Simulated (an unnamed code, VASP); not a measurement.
# Cross-check of MgTe2Pb between VASP and the unnamed code, part 2 of 2

One calculation is typed for both programs; each brings its own data sets and cutoff. How far apart do they land? The cell is invented: As first built, before any earlier steps moved the atoms (in the runner's words): it takes the MgCdTe2 structure with some of its atoms replaced by other elements, volume scaled by an estimate. It may not be a known or stable phase. The cell is taken from a series of VASP runs on this material, whose earlier steps may have relaxed, scaled or displaced it; both programs get it as it stands.

VASP 6.6.1 and the unnamed code.

So far: Starting point; the unnamed code: band structure, r2SCAN50 with an exact-exchange share of 0.5.

## Step 3: VASP: band structure, r2SCAN50 with an exact-exchange share of 0.5

Level of this step: r2SCAN50; plane waves and PAW (Pb_d, Te, Mg); invented cell (VASP).

The same cell, functional, mesh and smearing now go to VASP, with its own data sets and cutoff.

Lines of VASP's logs that name or quote its potential files are left out.

The run reads the wave functions of an earlier VASP run, which isn't shown here.

Contents of INCAR:

```
SYSTEM = MgTe2Pb
PREC = Accurate
ENCUT = 400
EDIFF = 1E-06
NELM = 100
ISMEAR = 0
SIGMA = 0.02
LREAL = .FALSE.
ALGO = Normal
LHFCALC = .TRUE.
AEXX = 0.5
METAGGA = R2SCAN
LASPH = .TRUE.
NBANDS = 20
PRECFOCK = Fast
HFRCUT = -1
LORBIT = 11
LWAVE = .FALSE.
LCHARG = .FALSE.
KPAR = 2
```

Contents of POSCAR:

```
MgTe2Pb
1.0
    4.8556872069      0.0000000000      0.0000000000
    0.0000000000      4.8556872069      0.0000000000
    0.0000000000      0.0000000000      6.9888935447
Pb Te Mg
1 2 1
Direct
    0.0000000000      0.0000000000      0.0000000000
    0.0000000000      0.5000000000      0.2884569215
    0.5000000000      0.0000000000      0.7115430785
    0.5000000000      0.5000000000      0.5000000000
```

Contents of KPOINTS:

```
Automatic mesh
0
Gamma
3 3 2
0 0 0
```

Contents of KPOINTS_OPT:

```
Line mode
6
Line-mode
Reciprocal
  0.00000000   0.00000000   0.00000000 GAMMA
  0.00000000   0.50000000   0.00000000 X

  0.00000000   0.50000000   0.00000000 X
  0.50000000   0.50000000   0.00000000 M

  0.50000000   0.50000000   0.00000000 M
  0.00000000   0.00000000   0.00000000 GAMMA

  0.00000000   0.00000000   0.00000000 GAMMA
  0.00000000   0.00000000   0.50000000 Z

  0.00000000   0.00000000   0.50000000 Z
  0.00000000   0.50000000   0.50000000 R

  0.00000000   0.50000000   0.50000000 R
  0.50000000   0.50000000   0.50000000 A

  0.50000000   0.50000000   0.50000000 A
  0.00000000   0.00000000   0.50000000 Z

  0.00000000   0.50000000   0.00000000 X
  0.00000000   0.50000000   0.50000000 R

  0.50000000   0.50000000   0.00000000 M
  0.50000000   0.50000000   0.50000000 A
```

The projector-augmented-wave data sets are Pb_d, Te and Mg (PBE family, release 64).

The run is started by

```console
> mpirun -np 4 vasp_std
```

Numbers of over 12 decimals in the logs are rounded to 6 here.

The log of the run:

```text
[banner, memory and clock lines left out]
running    4 mpi-ranks, on    1 nodes
 distrk:  each k-point on    2 cores,    2 groups
 distr:  one band on    1 cores,    2 groups

 POSCAR found type information on POSCAR PbTeMg
 POSCAR found :  3 types and       4 ions
|                                                                             |
|               ----> ADVICE to this user running VASP <----                  |
|                                                                             |
|     You enforced a specific xc type in the INCAR file but a different       |
|     [... a line on the potential file left out ...]
|     I HOPE YOU KNOW WHAT YOU ARE DOING!                                     |
|                                                                             |

 LDA part: xc-table for (None), standard interpolation
 found WAVECAR, reading the header
 POSCAR, INCAR and KPOINTS ok, starting setup
 FFT: planning ... GRIDC
 FFT: planning ... GRID_SOFT
 FFT: planning ... GRID
 HFRCUT set to (new)   8.913151
 reading WAVECAR
 the WAVECAR file was read successfully
 initial charge from wavefunction
 entering main loop
       N       E                     dE             d eps       ncg     rms          rms(c)
DAV:   1    -0.731369691640E+02   -0.73137E+02   -0.89521E+00   256   0.227E+01    0.385E+01
DAV:   2    -0.732981970266E+02   -0.16123E+00   -0.49523E-01   336   0.522E+00    0.308E+01
DAV:   3    -0.732911648206E+02    0.70322E-02   -0.15340E-02   284   0.980E-01    0.193E+01
DAV:   4    -0.732827806867E+02    0.83841E-02   -0.70476E-03   272   0.706E-01    0.116E+01
DAV:   5    -0.732809637090E+02    0.18170E-02   -0.61623E-03   260   0.489E-01    0.694E+00
DAV:   6    -0.732810037576E+02   -0.40049E-04   -0.24051E-03   276   0.289E-01    0.411E+00
DAV:   7    -0.732809670713E+02    0.36686E-04   -0.45762E-04   280   0.150E-01    0.243E+00
DAV:   8    -0.732808782689E+02    0.88802E-04   -0.11139E-04   284   0.840E-02    0.143E+00
DAV:   9    -0.732808464026E+02    0.31866E-04   -0.73485E-05   264   0.491E-02    0.836E-01
DAV:  10    -0.732808453695E+02    0.10330E-05   -0.35818E-05   316   0.245E-02    0.490E-01
DAV:  11    -0.732808466605E+02   -0.12909E-05   -0.75788E-06   284   0.137E-02    0.282E-01
DAV:  12    -0.732808464269E+02    0.23360E-06   -0.80243E-07   156   0.799E-03
   1 F= -.73280846E+02 E0= -.73280846E+02  d E =-.547384E-20
 Start KPOINTS_OPT (optional k-point list driver)
k-point batch [1-6\54]
       N       E                     dE             ncg
DAV:   1     0.133165888365E+03   -0.14544E+04      248
DAV:   2    -0.141937465154E+04   -0.15525E+04      252
DAV:   3    -0.160720085381E+04   -0.18783E+03      288
DAV:   4    -0.161843838848E+04   -0.11238E+02      328
DAV:   5    -0.161876419167E+04   -0.32580E+00      304
DAV:   6    -0.161878083816E+04   -0.16646E-01      320
DAV:   7    -0.161878175857E+04   -0.92041E-03      316
DAV:   8    -0.161878178332E+04   -0.24749E-04      324
DAV:   9    -0.161878178419E+04   -0.87415E-06      236
[...]
k-point batch [49-54\54]
       N       E                     dE             ncg
DAV:   1     0.703339903554E+01   -0.42470E+04      240
DAV:   2    -0.147888356179E+04   -0.14859E+04      260
DAV:   3    -0.165290969777E+04   -0.17403E+03      284
DAV:   4    -0.166205891470E+04   -0.91492E+01      360
DAV:   5    -0.166227613042E+04   -0.21722E+00      300
DAV:   6    -0.166228196036E+04   -0.58299E-02      348
DAV:   7    -0.166228211469E+04   -0.15433E-03      296
DAV:   8    -0.166228211884E+04   -0.41509E-05      332
DAV:   9    -0.166228211915E+04   -0.31018E-06      196
```

Hardware: 4 MPI ranks of Intel Xeon 6975P-C (Granite Rapids), shared host.

Parts of OUTCAR (step 3):

```text
ion  position               nearest neighbor table
   1  0.000  0.000  0.000-   2 3.16   3 3.16   2 3.16   3 3.16
   2  0.000  0.500  0.288-   4 2.84   4 2.84   1 3.16   1 3.16
   3  0.500  0.000  0.712-   4 2.84   4 2.84   1 3.16   1 3.16
   4  0.500  0.500  0.500-   2 2.84   3 2.84   3 2.84   2 2.84

  LATTYP: Found a simple tetragonal cell.
 ALAT       =     4.8556872069
 C/A-ratio  =     1.4393212015

 Subroutine GETGRP returns: Found  8 space group operations
 (whereof  8 operations were pure point group operations)

The static configuration has the point symmetry D_2d.

 Found      6 irreducible k-points:

   k-points           NKPTS =      6   k-points in BZ     NKDIM =     18   number of bands    NBANDS=     20

   dimension x,y,z NGX =    32 NGY =   32 NGZ =   48
   dimension x,y,z NGXF=    64 NGYF=   64 NGZF=   96

   ENCUT  =  400.0 eV  29.40 Ry    5.42 a.u.   7.92  7.92 11.40*2*pi/ulx,y,z

   NELECT =      28.0000    total number of electrons

 k-points in reciprocal lattice and weights: Automatic mesh
   0.00000000  0.00000000  0.00000000       0.056
   0.33333333  0.00000000  0.00000000       0.222
   0.33333333  0.33333333  0.00000000       0.222
   0.00000000  0.00000000  0.50000000       0.056
   0.33333333  0.00000000  0.50000000       0.222
   0.33333333  0.33333333  0.50000000       0.222

  exchange ACFDT corr.  =         0.00000000  see jH, gK, PRB 81, 115126

 average (electrostatic) potential at core
       1 -85.1250       2 -84.4433       3 -84.4433       4 -31.5334

 E-fermi :   1.2328

 k-point     1 :       0.0000    0.0000    0.0000
  band No.  band energies     occupation
    ...
     10      -1.7478      2.00000
     11      -0.8556      2.00000
     12      -0.5705      2.00000
     13      -0.2305      2.00000
     14      -0.2305      2.00000
     15       5.1489      0.00000
     16       5.6126      0.00000
     17       6.1860      0.00000
     18       6.1860      0.00000
     19       7.0429      0.00000
    ...

 k-point     2 :       0.3333    0.0000    0.0000
  band No.  band energies     occupation
    ...
     10      -2.5013      2.00000
     11      -1.4124      2.00000
     12      -1.3118      2.00000
     13      -0.5092      2.00000
     14       1.0167      2.00000
     15       5.6103      0.00000
     16       6.4724      0.00000
     17       6.5167      0.00000
     18       6.8709      0.00000
     19       8.8517      0.00000
    ...

 k-point     3 :       0.3333    0.3333    0.0000
  band No.  band energies     occupation
    ...
     10      -2.1772      2.00000
     11      -2.0241      2.00000
     12      -1.4277      2.00000
     13      -1.2907      2.00000
     14       0.6589      2.00000
     15       4.9649      0.00000
     16       5.6625      0.00000
     17       7.5909      0.00000
     18       7.9724      0.00000
     19       9.3839      0.00000
    ...

  energy-cutoff  :      400.00
  volume of cell :      164.78
      direct lattice vectors                 reciprocal lattice vectors
     4.855687207  0.000000000  0.000000000     0.205944073  0.000000000  0.000000000
     0.000000000  4.855687207  0.000000000     0.000000000  0.205944073  0.000000000
     0.000000000  0.000000000  6.988893545     0.000000000  0.000000000  0.143084165

 POSITION                                       TOTAL-FORCE (eV/Angst)
 -----------------------------------------------------------------------------------
      0.00000      0.00000      0.00000        -0.000000      0.000000      0.000000
      0.00000      2.42784      2.01599        -0.000000     -0.000000     -0.087835
      2.42784      0.00000      4.97290         0.000000      0.000000      0.087835
      2.42784      2.42784      3.49445        -0.000000      0.000000      0.000000
 -----------------------------------------------------------------------------------
    total drift:                                0.000006      0.000004     -0.000001

  FREE ENERGIE OF THE ION-ELECTRON SYSTEM (eV)
  ---------------------------------------------------
  free  energy   TOTEN  =       -73.2808464269 eV

  energy  without entropy=      -73.2808464269  energy(sigma->0) =      -73.28084643

 total charge
# of ion       s       p       d       tot
------------------------------------------
    1        1.535   0.504   9.824  11.863
    2        1.276   2.459   0.010   3.745
    3        1.276   2.459   0.010   3.745
    4        0.151   0.114   0.021   0.287
--------------------------------------------------
tot          4.239   5.536   9.865  19.640

[... 3 further parts left out ...]
```

## Step 4: Side by side

Known differences besides the potentials themselves: exact exchange at q = 0 is treated differently, which shows on coarse meshes; VASP keeps PBE cores, the unnamed code makes them for the functional; the data sets hold 56 valence electrons in the unnamed code (default PAW (the set named soft_2) files) and 28 in VASP; the cutoff is 500 eV in the unnamed code and 400 eV in VASP; VASP takes a coarser grid for exact exchange (PRECFOCK = Fast). Total energies have different zeros and are not compared.

Both answers:

```csv
quantity,unnamed code,VASP,difference
gap over the path points (eV),3.103,3.117,-0.013
```

Forces (eV/Å; atoms numbered as in POSCAR):

```csv
atom,"unnamed code x, y, z","VASP x, y, z"
Pb1,"0.000, 0.000, 0.000","0.000, 0.000, 0.000"
Te2,"0.000, 0.000, -0.085","0.000, 0.000, -0.088"
Te3,"0.000, 0.000, 0.085","0.000, 0.000, 0.088"
Mg4,"0.000, 0.000, 0.000","0.000, 0.000, 0.000"
```

Levels at points of the path, from each program's valence-band top (eV; 4 filled, then empty):

```csv
k (reciprocal lattice),unnamed code,VASP
0.000 0.000 0.000,-2.31 -2.11 -1.74 -1.74 3.61 4.12 4.59,-2.40 -2.11 -1.77 -1.77 3.61 4.07 4.64
0.000 0.400 0.000,-3.25 -2.65 -2.15 -0.39 4.28 5.01 5.08,-3.26 -2.69 -2.18 -0.42 4.29 5.06 5.09
0.300 0.500 0.000,-3.39 -3.21 -2.94 -0.96 3.61 3.62 5.79,-3.42 -3.20 -2.93 -0.97 3.62 3.63 5.80
0.500 0.500 0.000,-3.31 -3.31 -3.00 -1.67 3.10 3.10 5.20,-3.33 -3.33 -3.00 -1.67 3.12 3.12 5.21
0.300 0.300 0.000,-3.58 -2.85 -2.74 -0.68 3.50 4.42 6.04,-3.58 -2.84 -2.73 -0.69 3.50 4.45 6.03
0.000 0.000 0.100,-2.68 -1.79 -1.79 -1.73 3.58 4.19 4.66,-2.73 -1.82 -1.82 -1.77 3.58 4.14 4.70
0.000 0.000 0.500,-2.70 -2.52 -2.52 -0.65 3.25 5.01 5.14,-2.75 -2.54 -2.54 -0.66 3.21 4.99 5.15
0.000 0.400 0.500,-2.48 -2.44 -2.33 -1.71 3.71 4.68 5.27,-2.50 -2.48 -2.37 -1.75 3.67 4.74 5.30
0.300 0.500 0.500,-3.53 -3.06 -2.75 -0.38 4.37 4.44 6.10,-3.54 -3.06 -2.77 -0.40 4.40 4.42 6.11
0.500 0.500 0.500,-3.54 -3.54 -3.33 0.00 4.77 4.77 5.76,-3.56 -3.56 -3.36 0.00 4.77 4.77 5.83
```

The forces differ by 1.3 meV/Å r.m.s., which is 3.7 % of the r.m.s. force of 0.04 eV/Å (both taken over all components). Among the levels compared at these points, filled levels agree within 93 meV and empty ones within 77 meV.

## Step 5: VASP: band structure, PBE-EpsX with an exact-exchange share of 0.134

Levels along a path test the potential and the projectors away from the mesh points.

The run reads the wave functions of an earlier VASP run, which isn't shown here.

Changes to INCAR since step 3:

```diff
@@ -10,4 +10,4 @@
 LHFCALC = .TRUE.
-AEXX = 0.5
-METAGGA = R2SCAN
+AEXX = 0.134
+GGA = PE
 LASPH = .TRUE.
```

POSCAR is that of step 3.

KPOINTS is that of step 3.

KPOINTS_OPT is that of step 3.

The run is started by

```console
> mpirun -np 4 vasp_std
```

The log of the run:

```text
[banner, memory and clock lines left out]
running    4 mpi-ranks, on    1 nodes
[...]
LDA part: xc-table for (Slater+PW92), standard interpolation
 found WAVECAR, reading the header
 POSCAR, INCAR and KPOINTS ok, starting setup
[...]
HFRCUT set to (new)   8.913151
 reading WAVECAR
 the WAVECAR file was read successfully
 initial charge from wavefunction
 entering main loop
       N       E                     dE             d eps       ncg     rms          rms(c)
DAV:   1    -0.154772827361E+02   -0.15477E+02   -0.63307E-01   244   0.606E+00    0.561E+00
DAV:   2    -0.154806735374E+02   -0.33908E-02   -0.20077E-02   296   0.106E+00    0.357E+00
DAV:   3    -0.154801169927E+02    0.55654E-03   -0.16951E-03   344   0.287E-01    0.220E+00
DAV:   4    -0.154800305036E+02    0.86489E-04   -0.37581E-04   268   0.112E-01    0.133E+00
DAV:   5    -0.154800219630E+02    0.85406E-05   -0.48587E-05   300   0.519E-02    0.805E-01
DAV:   6    -0.154800210956E+02    0.86741E-06   -0.73634E-06   288   0.252E-02
   1 F= -.15480021E+02 E0= -.15480021E+02  d E =-.220821E-30
 Start KPOINTS_OPT (optional k-point list driver)
k-point batch [1-6\54]
       N       E                     dE             ncg
DAV:   1     0.143494543223E+03   -0.14441E+04      248
DAV:   2    -0.104677962477E+04   -0.11903E+04      248
DAV:   3    -0.117281102014E+04   -0.12603E+03      312
DAV:   4    -0.117859176143E+04   -0.57807E+01      288
DAV:   5    -0.117876462252E+04   -0.17286E+00      344
DAV:   6    -0.117876969505E+04   -0.50725E-02      352
DAV:   7    -0.117876975864E+04   -0.63585E-04      344
DAV:   8    -0.117876975957E+04   -0.93227E-06      264
[...]
k-point batch [49-54\54]
       N       E                     dE             ncg
DAV:   1     0.568246248931E+02   -0.41972E+04      240
DAV:   2    -0.109955579576E+04   -0.11564E+04      268
DAV:   3    -0.121170605358E+04   -0.11215E+03      300
DAV:   4    -0.121593074615E+04   -0.42247E+01      344
DAV:   5    -0.121601298407E+04   -0.82238E-01      316
DAV:   6    -0.121601570762E+04   -0.27236E-02      352
DAV:   7    -0.121601573893E+04   -0.31301E-04      320
DAV:   8    -0.121601573937E+04   -0.44810E-06      212
```

From OUTCAR (step 5):

```text
 POSITION                                       TOTAL-FORCE (eV/Angst)
 -----------------------------------------------------------------------------------
      0.00000      0.00000      0.00000         0.000000      0.000000      0.000000
      0.00000      2.42784      2.01599         0.000000     -0.000000     -0.062156
      2.42784      0.00000      4.97290         0.000000     -0.000000      0.062156
      2.42784      2.42784      3.49445         0.000000     -0.000000      0.000000
 -----------------------------------------------------------------------------------
    total drift:                                0.000002      0.000006     -0.000001

  FREE ENERGIE OF THE ION-ELECTRON SYSTEM (eV)
  ---------------------------------------------------
  free  energy   TOTEN  =       -15.4800210956 eV

  energy  without entropy=      -15.4800210956  energy(sigma->0) =      -15.48002110

[... 2 parts as in an earlier step ...]

[... 1 further part left out ...]
[key lines of the parts left out:]
E-fermi :   2.3678
```

## Step 6: unnamed code: band structure, PBE-EpsX with an exact-exchange share of 0.134

The same cell, functional, mesh and smearing now go to the unnamed code, which takes its cutoff from its data sets.

The cell is taken from a series of VASP runs on this material, whose earlier steps may have relaxed, scaled or displaced it; both programs get it as it stands.

Contents of input.yaml:

```yaml
crystal:
  lattice:
    - [4.8556872069, 0.0, 0.0]
    - [0.0, 4.8556872069, 0.0]
    - [0.0, 0.0, 6.9888935447]
  atoms:
    - { symbol: Pb, position: [0.0, 0.0, 0.0] }
    - { symbol: Te, position: [0.0, 0.5, 0.2884569215] }
    - { symbol: Te, position: [0.5, 0.0, 0.7115430785] }
    - { symbol: Mg, position: [0.5, 0.5, 0.5] }
hamiltonian:
  xc: { exchange: pbe, correlation: pbe, exx: { coeff: 0.134 } }
  pseudopotentials: { kind: paw }
kpoints:
  mp_grid: { grid: [3, 3, 2] }
  band_path:
    path:
      - [0.0, 0.0, 0.0]
      - [0.0, 0.4, 0.0]
      - [0.3, 0.5, 0.0]
      - [0.5, 0.5, 0.0]
      - [0.3, 0.3, 0.0]
      - [0.0, 0.0, 0.1]
      - [0.0, 0.0, 0.5]
      - [0.0, 0.4, 0.5]
      - [0.3, 0.5, 0.5]
      - [0.5, 0.5, 0.5]
      - [0.3, 0.3, 0.5]
      - [0.0, 0.5, 0.1]
      - [0.5, 0.5, 0.0]
      - [0.5, 0.5, 0.5]
    npoints: 1
scf:
  occupations: { method: gaussian, width: 0.02 }
  n_extra_bands: 8
output:
  forces: true
  stress: true
  eigenvalues: true
```

The run is started by

```console
> dft run input.yaml --threads 4 --pin off --max-ram 9216MiB --backend cpu --events-out ev --progress --plain --runs-dir out
```

The log of the run:

```text
[...]
Crystal: 4 atoms, lattice volume = 164.782 Å³
Basis set: ecut = 420 eV, 3251 PW (Γ), exchange–correlation on 72×72×96 points (8 copies of the dense FFT grid, shifted against one another)
Bands: 36, of which v1, the nominal top of the filled ones, is band 28 counted from 1 (27 counted from 0)
Symmetry: 8 space group operations
[...]
k-points: 6 of 18
[...]
P = ⅓ Tr σ = -0.2150 GPa (-2.150 kbar)
--- Band table (eV; the first three rows and the last of 6) ---
  k-point 0: bands = [... 24 lower, 2.7442, 3.0862, 3.4698, 3.4698, 6.8130, 7.1402, 7.6041, 7.6041, ... 4 higher]
  k-point 1: bands = [... 24 lower, 2.6275, 2.7693, 2.7693, 4.2861, 6.4242, 7.8372, 8.1526, 8.2598, ... 4 higher]
  k-point 2: bands = [... 24 lower, 2.3686, 2.5320, 3.2251, 4.3924, 7.1883, 7.8923, 7.9354, 8.2173, ... 4 higher]
  k-point 5: bands = [... 24 lower, 1.7337, 2.3872, 2.7774, 4.4755, 7.0999, 7.9049, 8.9039, 9.4334, ... 4 higher]
[key lines of the parts left out:]
Free energy (F): -27796.641484 eV
Fermi energy:    5.449991 eV
```

It took 62 s on 4 threads of Arm Neoverse V1, shared host; peak memory 1.4 GiB.

## Step 7: Comparison

What differs besides the data sets and the points named for the pairs above, as far as they apply: the cutoff is 420 eV in the unnamed code and 400 eV in VASP. Total energies have different zeros and are not compared.

Compared:

```csv
quantity,unnamed code,VASP,difference
gap over the path points (eV),1.461,1.455,+0.006
```

Forces (eV/Å; atoms numbered as in POSCAR):

```csv
atom,"unnamed code x, y, z","VASP x, y, z"
Pb1,"0.000, 0.000, 0.000","0.000, 0.000, 0.000"
Te2,"0.000, 0.000, -0.060","0.000, 0.000, -0.062"
Te3,"0.000, 0.000, 0.060","0.000, 0.000, 0.062"
Mg4,"0.000, 0.000, 0.000","0.000, 0.000, 0.000"
```

Levels at points of the path, from each program's valence-band top (eV; 4 filled, then empty):

```csv
k (reciprocal lattice),unnamed code,VASP
0.000 0.000 0.000,-2.13 -1.78 -1.40 -1.40 1.94 2.27 2.73,-2.16 -1.78 -1.41 -1.41 1.93 2.25 2.74
0.000 0.400 0.000,-2.75 -2.20 -1.76 -0.38 2.51 3.10 3.20,-2.76 -2.21 -1.77 -0.39 2.50 3.10 3.20
0.300 0.500 0.000,-2.85 -2.70 -2.46 -0.85 1.91 1.91 3.87,-2.86 -2.70 -2.46 -0.85 1.90 1.90 3.86
0.500 0.500 0.000,-2.78 -2.78 -2.49 -1.39 1.46 1.46 3.37,-2.79 -2.79 -2.49 -1.40 1.46 1.46 3.36
0.300 0.300 0.000,-3.02 -2.40 -2.30 -0.64 1.80 2.63 4.03,-3.02 -2.40 -2.30 -0.65 1.80 2.64 4.02
0.000 0.000 0.100,-2.36 -1.54 -1.45 -1.45 1.92 2.33 2.79,-2.38 -1.54 -1.45 -1.45 1.91 2.31 2.79
0.000 0.000 0.500,-2.24 -2.10 -2.10 -0.58 1.55 2.97 3.28,-2.26 -2.11 -2.11 -0.59 1.54 2.95 3.27
0.000 0.400 0.500,-2.07 -2.01 -1.93 -1.49 1.86 2.83 3.39,-2.08 -2.02 -1.94 -1.50 1.84 2.83 3.39
0.300 0.500 0.500,-3.00 -2.59 -2.29 -0.35 2.56 2.58 4.24,-3.00 -2.59 -2.29 -0.36 2.56 2.58 4.25
0.500 0.500 0.500,-3.01 -3.01 -2.76 0.00 2.89 2.89 3.84,-3.01 -3.01 -2.77 0.00 2.89 2.89 3.85
```

The forces differ by 0.8 meV/Å r.m.s., which is 3.1 % of the r.m.s. force of 0.03 eV/Å (both taken over all components). Among the levels compared at these points, filled levels agree within 30 meV and empty ones within 24 meV.

## Step 8: Results

```json
{"difference in gap over the path points (band structure, r2SCAN50 with an exact-exchange share of 0.5)": "-0.013 eV", "difference in gap over the path points (band structure, PBE-EpsX with an exact-exchange share of 0.134)": "0.0059 eV"}
```

**Reading.** The difference in gap over the path points is -0.013 eV (band structure, r2SCAN50 with an exact-exchange share of 0.5), within the 0.08 eV picked in this series as the mark of a large difference. Such differences can come from data sets, numerical settings and the points named under the comparisons, not from the functional's error against experiment.

[Lines on the potential files, build, host, timing and source positions are cut from VASP's logs without a mark.]

[Logs are printed without paths, hosts, clocks, repeated set-up lines and the standing remarks that a program may print on its own settings, such as how far it seeks lower states.]

[Hosts, paths, dates, database ids (printed as entryN), source tags and the programs' standing remarks are cut or masked in the printed files.]
